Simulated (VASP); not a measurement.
# YHg2 (P6/mmm) in VASP: electric field gradients with PBEsol

Aim: the electric field gradients of YHg2 with PBEsol.

Everything below comes from runs of VASP 6.6.1. Logs are shortened: lines on timing, memory, paths and dates and some standing lists are left out, and cuts for length are marked.

## (1) The cell of the first run

The structure is hexagonal, space group P6/mmm (No. 191). Conventional cell: a = 4.787 Å, b = 4.787 Å, c = 3.548 Å, α = 90.00°, β = 90.00°, γ = 120.00°. Y (site symmetry 6/mmm) has 12 Hg at 3.28 Å and 2 Y at 3.55 Å within 4.3 Å. Within 3.6 Å of Hg (site symmetry -6m2) lie 5 Hg at 2.76 to 3.55 Å and 6 Y at 3.28 Å.

## (2) Electric field gradients, PBEsol (23.47 Å³/atom)

File INCAR:

```
  PREC = Accurate
  ENCUT = 410
  EDIFF = 1E-8
  ISMEAR = -1
  SIGMA = 0.03
  LREAL = False
  LASPH = True
  NELM = 120
  ALGO = Normal
  ISIF = 2
  LWAVE = False
  LCHARG = False
  GGA = PS
  LEFG = True
  NBANDS = 32
  GGA_COMPAT = False
```

File KPOINTS:

```
regular mesh
0
Gamma
  10 10 12
```

File POSCAR:

```
YHg2
1.0
    4.7868518306      0.0000000000      0.0000000000
   -2.3934259153      4.1455352894      0.0000000000
    0.0000000000      0.0000000000      3.5477475946
Y Hg
1 2
Direct
    0.0000000000      0.0000000000      0.0000000000
    0.3333333333      0.6666666667      0.5000000000
    0.6666666667      0.3333333333      0.5000000000
```

Potentials or basis: VASP PAW PBE potentials, release 64 (Y_sv, Hg_sv_GW).

Run with:

```sh
$ cat potpaw_PBE.64/Y_sv/POTCAR potpaw_PBE.64/Hg_sv_GW/POTCAR > POTCAR
$ mpirun -np 1 vasp_std > vasp.out
```

OUTCAR:

```text
PREC = Accurate
   ENCUT = 410
   EDIFF = 1E-8
   ISMEAR = -1
   LREAL = False
   LASPH = True
   NELM = 120
   ISIF = 2
   GGA = PS

 ion  position               nearest neighbor table
   1  0.000  0.000  0.000-   2 3.28   3 3.28   2 3.28   3 3.28   2 3.28   2 3.28   3 3.28   3 3.28
                             3 3.28   3 3.28   2 3.28   2 3.28
   2  0.333  0.667  0.500-   3 2.76   3 2.76   3 2.76   1 3.28   1 3.28   1 3.28   1 3.28   1 3.28
                             1 3.28
   3  0.667  0.333  0.500-   2 2.76   2 2.76   2 2.76   1 3.28   1 3.28   1 3.28   1 3.28   1 3.28
                             1 3.28

  LATTYP: Found a hexagonal cell.
 ALAT       =     4.7868518306
 C/A-ratio  =     0.7411442259

  Lattice vectors:

 A1 = (   4.7868518306,   0.0000000000,   0.0000000000)
 A2 = (  -2.3934259153,   4.1455352894,   0.0000000000)
 A3 = (   0.0000000000,   0.0000000000,   3.5477475946)

Analysis of symmetry for initial positions (statically):
=====================================================================
 Subroutine PRICEL returns:
 Original cell was already a primitive cell.

 Routine SETGRP: Setting up the symmetry group for a
 hexagonal supercell.

 Subroutine GETGRP returns: Found 24 space group operations
 (whereof 24 operations were pure point group operations)
 out of a pool of 24 trial point group operations.

The static configuration has the point symmetry D_6h.

Analysis of symmetry for dynamics (positions and initial velocities):
=====================================================================
 Subroutine PRICEL returns:
 Original cell was already a primitive cell.

 Routine SETGRP: Setting up the symmetry group for a
 hexagonal supercell.

 Subroutine GETGRP returns: Found 24 space group operations
 (whereof 24 operations were pure point group operations)
 out of a pool of 24 trial point group operations.

The dynamic configuration has the point symmetry D_6h.

 Subroutine INISYM returns: Found 24 space group operations
 (whereof 24 operations are pure point group operations),
 and found     1 'primitive' translations

----------------------------------------------------------------------------------------

                                     Primitive cell

  volume of cell :      70.4017

  direct lattice vectors                    reciprocal lattice vectors
     4.786851831  0.000000000  0.000000000     0.208905568  0.120611686  0.000000000
    -2.393425915  4.145535289  0.000000000     0.000000000  0.241223372  0.000000000
     0.000000000  0.000000000  3.547747595     0.000000000  0.000000000  0.281868981

  length of vectors
     4.786851831  4.786851831  3.547747595     0.241223372  0.241223372  0.281868981

  position of ions in fractional coordinates (direct lattice)
     0.000000000  0.000000000  0.000000000
     0.333333333  0.666666667  0.500000000
     0.666666667  0.333333333  0.500000000

  ion indices of the primitive-cell ions
   primitive index   ion index
                 1           1
                 2           2
                 3           3

----------------------------------------------------------------------------------------

 KPOINTS: regular mesh

Automatic generation of k-mesh.
 Grid dimensions read from file:
 generate k-points for:   10   10   12

 Generating k-lattice:

  Cartesian coordinates                     Fractional coordinates (reciprocal lattice)
     0.020890557  0.012061169  0.000000000     0.100000000  0.000000000  0.000000000
     0.000000000  0.024122337  0.000000000     0.000000000  0.100000000  0.000000000
     0.000000000  0.000000000  0.023489082     0.000000000  0.000000000  0.083333333

  Length of vectors
     0.024122337  0.024122337  0.023489082

  Shift w.r.t. Gamma in fractional coordinates (k-lattice)
     0.000000000  0.000000000  0.000000000

 Subroutine IBZKPT returns following result:
 ===========================================

 Found     98 irreducible k-points:

 Following reciprocal coordinates:
            Coordinates               Weight
  0.000000  0.000000  0.000000      1.000000
  0.100000  0.000000  0.000000      6.000000
  0.200000  0.000000  0.000000      6.000000
  0.300000  0.000000  0.000000      6.000000
  0.400000  0.000000  0.000000      6.000000
  0.500000  0.000000  0.000000      3.000000
[... 16 lines left out ...]
  0.300000  0.100000  0.083333     24.000000
  0.400000  0.100000  0.083333     24.000000
 [... further k-points ...]
   k-points           NKPTS =     98   k-points in BZ     NKDIM =     98   number of bands    NBANDS=     32
   number of dos      NEDOS =    301   number of ions     NIONS =      3
   total plane-waves  NPLWV =  24576
   dimension x,y,z NGX =    32 NGY =   32 NGZ =   24
   dimension x,y,z NGXF=    64 NGYF=   64 NGZF=   48
   ions per type =               1   2
   NGX,Y,Z   is equivalent  to a cutoff of  11.11, 11.11, 11.25 a.u.
   NGXF,Y,Z  is equivalent  to a cutoff of  22.23, 22.23, 22.49 a.u.
 SYSTEM =  unknown system
   PREC   = accura    normal or accurate (medium, high low for compatibility)
   ISTART =      0    job   : 0-new  1-cont  2-samecut
   ICHARG =      2    charge: 1-file 2-atom 10-const
   ISPIN  =      1    spin polarized calculation?
   LNONCOLLINEAR =      F non collinear calculations
   LSORBIT =      F    spin-orbit coupling
   LASPH  =      T    aspherical Exc in radial PAW
   ENCUT  =  410.0 eV  30.13 Ry    5.49 a.u.   7.90  7.90  5.86*2*pi/ulx,y,z
   NELM   =    120;   NELMIN=  2; NELMDL= -5     # of ELM steps
   EDIFF  = 0.1E-07   stopping-criterion for ELM
   LREAL  =      F    real-space projection
   EDIFFG = 0.1E-06   stopping-criterion for IOM
   NSW    =      0    number of steps for IOM
   IBRION =     -1    ionic relax: 0-MD 1-quasi-New 2-CG
   NFREE  =      0    steps in history (QN), initial steepest desc. (CG)
   ISIF   =      2    stress and relaxation
   ISYM   =      2    0-nonsym 1-usesym 2-fastsym
   POTIM  = 0.5000    time-step for ionic-motion
   TEBEG  =    0.0;   TEEND  =   0.0 temperature during run
   PSTRESS=    0.0 pullay stress
   NELECT =      51.0000    total number of electrons
   NUPDOWN=      -1.0000    fix difference up-down
   EMIN   =  10.00;   EMAX   =-10.00  energy-range for DOS
   EFERMI =   0.00;   METHOD = LEGACY
   ISMEAR =    -1;   SIGMA  =   0.03  broadening in eV -4-tet -1-fermi 0-gaus
   EFERMI_NEDOS =   21; number of points for ismear=-14 and -15
   IALGO  =     38    algorithm
   IMIX   =      4    mixing-type and parameters
     AMIX     =   0.40;   BMIX     =  1.00
     AMIX_MAG =   1.60;   BMIX_MAG =  1.00
  volume/ion in A,a.u.               =      23.47       158.36
  Fermi-wavevector in a.u.,A,eV,Ry     =   1.470293  2.778450 29.412537  2.161760
  Thomas-Fermi vector in A             =   2.585567
   LORBIT       =      0    0 simple, 1 ext, 2 COOP (PROOUT), +10 PAW based schemes
   GGA     = PS    functional components
   LHFCALC =     F    Hartree Fock is set to
   AEXX    =    0.0000 exact exchange contribution
   IVDW    =     0    specifies the selected vdW correction
   LEPSILON=     F    determine dielectric tensor
   LRPA    =     F    only Hartree local field effects (RPA)
 non-spin polarized calculation
  energy-cutoff  :      410.00
  volume of cell :       70.40
 maximum number of plane-waves:      1362
 NGX is ok and might be reduce to    32
   NGX = 15   NGY = 15   NGZ = 11

 number of electron      50.9999996 magnetization

 Free energy of the ion-electron system (eV)
  ---------------------------------------------------
  ext. energy  EPLUGINS =         0.00000000
  ---------------------------------------------------
  free energy    TOTEN  =        -9.58367433 eV

  energy without entropy =       -9.57797965  energy(sigma->0) =       -9.58082699

 E-fermi :   6.0845     XC(G=0): -11.3726

 val. band max:        6.0819046226   @ k =   0.4000   0.1000   0.3333
 cond. band min:       6.0948782689   @ k =   0.2000   0.0000   0.0833
 fundamental gap:      0.0129736463
 Fermi energy:         6.0845288324

 k-point     1 :       0.0000    0.0000    0.0000
  band No.  band energies     occupation
      1    -109.5679      2.00000
      2    -109.5594      2.00000
      3     -57.9001      2.00000
      4     -57.9001      2.00000
      5     -57.8269      2.00000
      6     -57.8109      2.00000
[... 829 lines left out ...]
     31      11.1838      0.00000
     32      13.7108      0.00000

 [... further k-points ...]

------------------------ aborting loop because EDIFF is reached ----------------------------------------

  FORCE on cell =-STRESS in cart. coord.  units (eV):
  Direction    XX          YY          ZZ          XY          YZ          ZX
  --------------------------------------------------------------------------------------
  -------------------------------------------------------------------------------------
  Total       -0.6287592     -0.6287592     -1.8733085      0.0000000      0.0000000      0.0000000
  in kB      -14.3090774    -14.3090774    -42.6320858      0.0000000      0.0000000      0.0000000
  external PRESSURE =     -23.7500802 kB  Pullay stress =       0.0000000 kB

 VOLUME and BASIS-vectors are now :
 -----------------------------------------------------------------------------
  energy-cutoff  :      410.00
  volume of cell :       70.40
      direct lattice vectors                 reciprocal lattice vectors
     4.786851831  0.000000000  0.000000000     0.208905568  0.120611686  0.000000000
    -2.393425915  4.145535289  0.000000000     0.000000000  0.241223372  0.000000000
     0.000000000  0.000000000  3.547747595     0.000000000  0.000000000  0.281868981

 POSITION                                       TOTAL-FORCE (eV/Angst)
 -----------------------------------------------------------------------------------
      0.00000      0.00000      0.00000        -0.000000      0.000000      0.000000
     -0.00000      2.76369      1.77387         0.000000     -0.000000      0.000000
      2.39343      1.38185      1.77387        -0.000000      0.000000      0.000000
 -----------------------------------------------------------------------------------
    total drift:                               -0.000000      0.000000      0.000000

  FREE ENERGIE OF THE ION-ELECTRON SYSTEM (eV)
  ---------------------------------------------------
  free  energy   TOTEN  =        -9.5836743270 eV

  energy  without entropy=       -9.5779796527  energy(sigma->0) =       -9.58082699

 Electric field gradients (V/A^2)
---------------------------------------------------------------------
 ion       V_xx      V_yy      V_zz      V_xy      V_xz      V_yz
---------------------------------------------------------------------
   1       7.887     7.887   -15.774     0.000     0.000     0.000
   2    -165.828  -165.829   331.657    -0.001     0.000    -0.000
   3    -165.828  -165.829   331.657    -0.001     0.000     0.000
---------------------------------------------------------------------

 Electric field gradients after diagonalization (V/A^2)
 (convention: |V_zz| > |V_xx| > |V_yy|)
----------------------------------------------------------------------
 ion       V_xx      V_yy      V_zz     asymmetry (V_yy - V_xx)/ V_zz
----------------------------------------------------------------------
   1       7.887     7.887   -15.774       0.000
   2    -165.830  -165.827   331.657       0.000
   3    -165.830  -165.827   331.657       0.000
----------------------------------------------------------------------

           NMR quadrupolar parameters

 Cq : quadrupolar parameter    Cq=e*Q*V_zz/h
 eta: asymmetry parameters     (V_yy - V_xx)/ V_zz
 Q  : nuclear electric quadrupole moment in mb (millibarn)
----------------------------------------------------------------------
 ion       Cq(MHz)       eta       Q (mb)
----------------------------------------------------------------------
   1      -0.038       0.000       1.000
   2       0.802       0.000       1.000
   3       0.802       0.000       1.000
----------------------------------------------------------------------
```

It took 2.2 min on 1 thread of AMD EPYC 7R43 (Zen 3), shared host; peak memory 0.27 GiB.

Results:

| Item | Value |
| --- | --- |
| Free energy | -9.5837 eV |
| Pressure | -2.4 GPa |
| Band gap on the k mesh | zero (an odd number of electrons rules out a gap without spin polarisation) |
| Largest electric field gradient by atom | Y -15.8; Hg +331.7 V/Å² |

Stress tensor (GPa, compression positive):
```
-1.43  0.00  0.00
 0.00 -1.43  0.00
 0.00  0.00 -4.26
```

Electric field gradients, principal values (V/Å²):
```
atom     least    middle  greatest (by size)
 1 Y     7.887     7.887             -15.774
2 Hg  -165.827  -165.830             331.657
3 Hg  -165.827  -165.830             331.657
```

Caveat: without QUAD_EFG the Cq values of the log hold for a quadrupole moment of 1 mb, not for the nuclei; the PAW data sets were made with another functional, which shifts forces and pressure a little; spin-orbit coupling is left out, which moves the levels of the heavy elements.
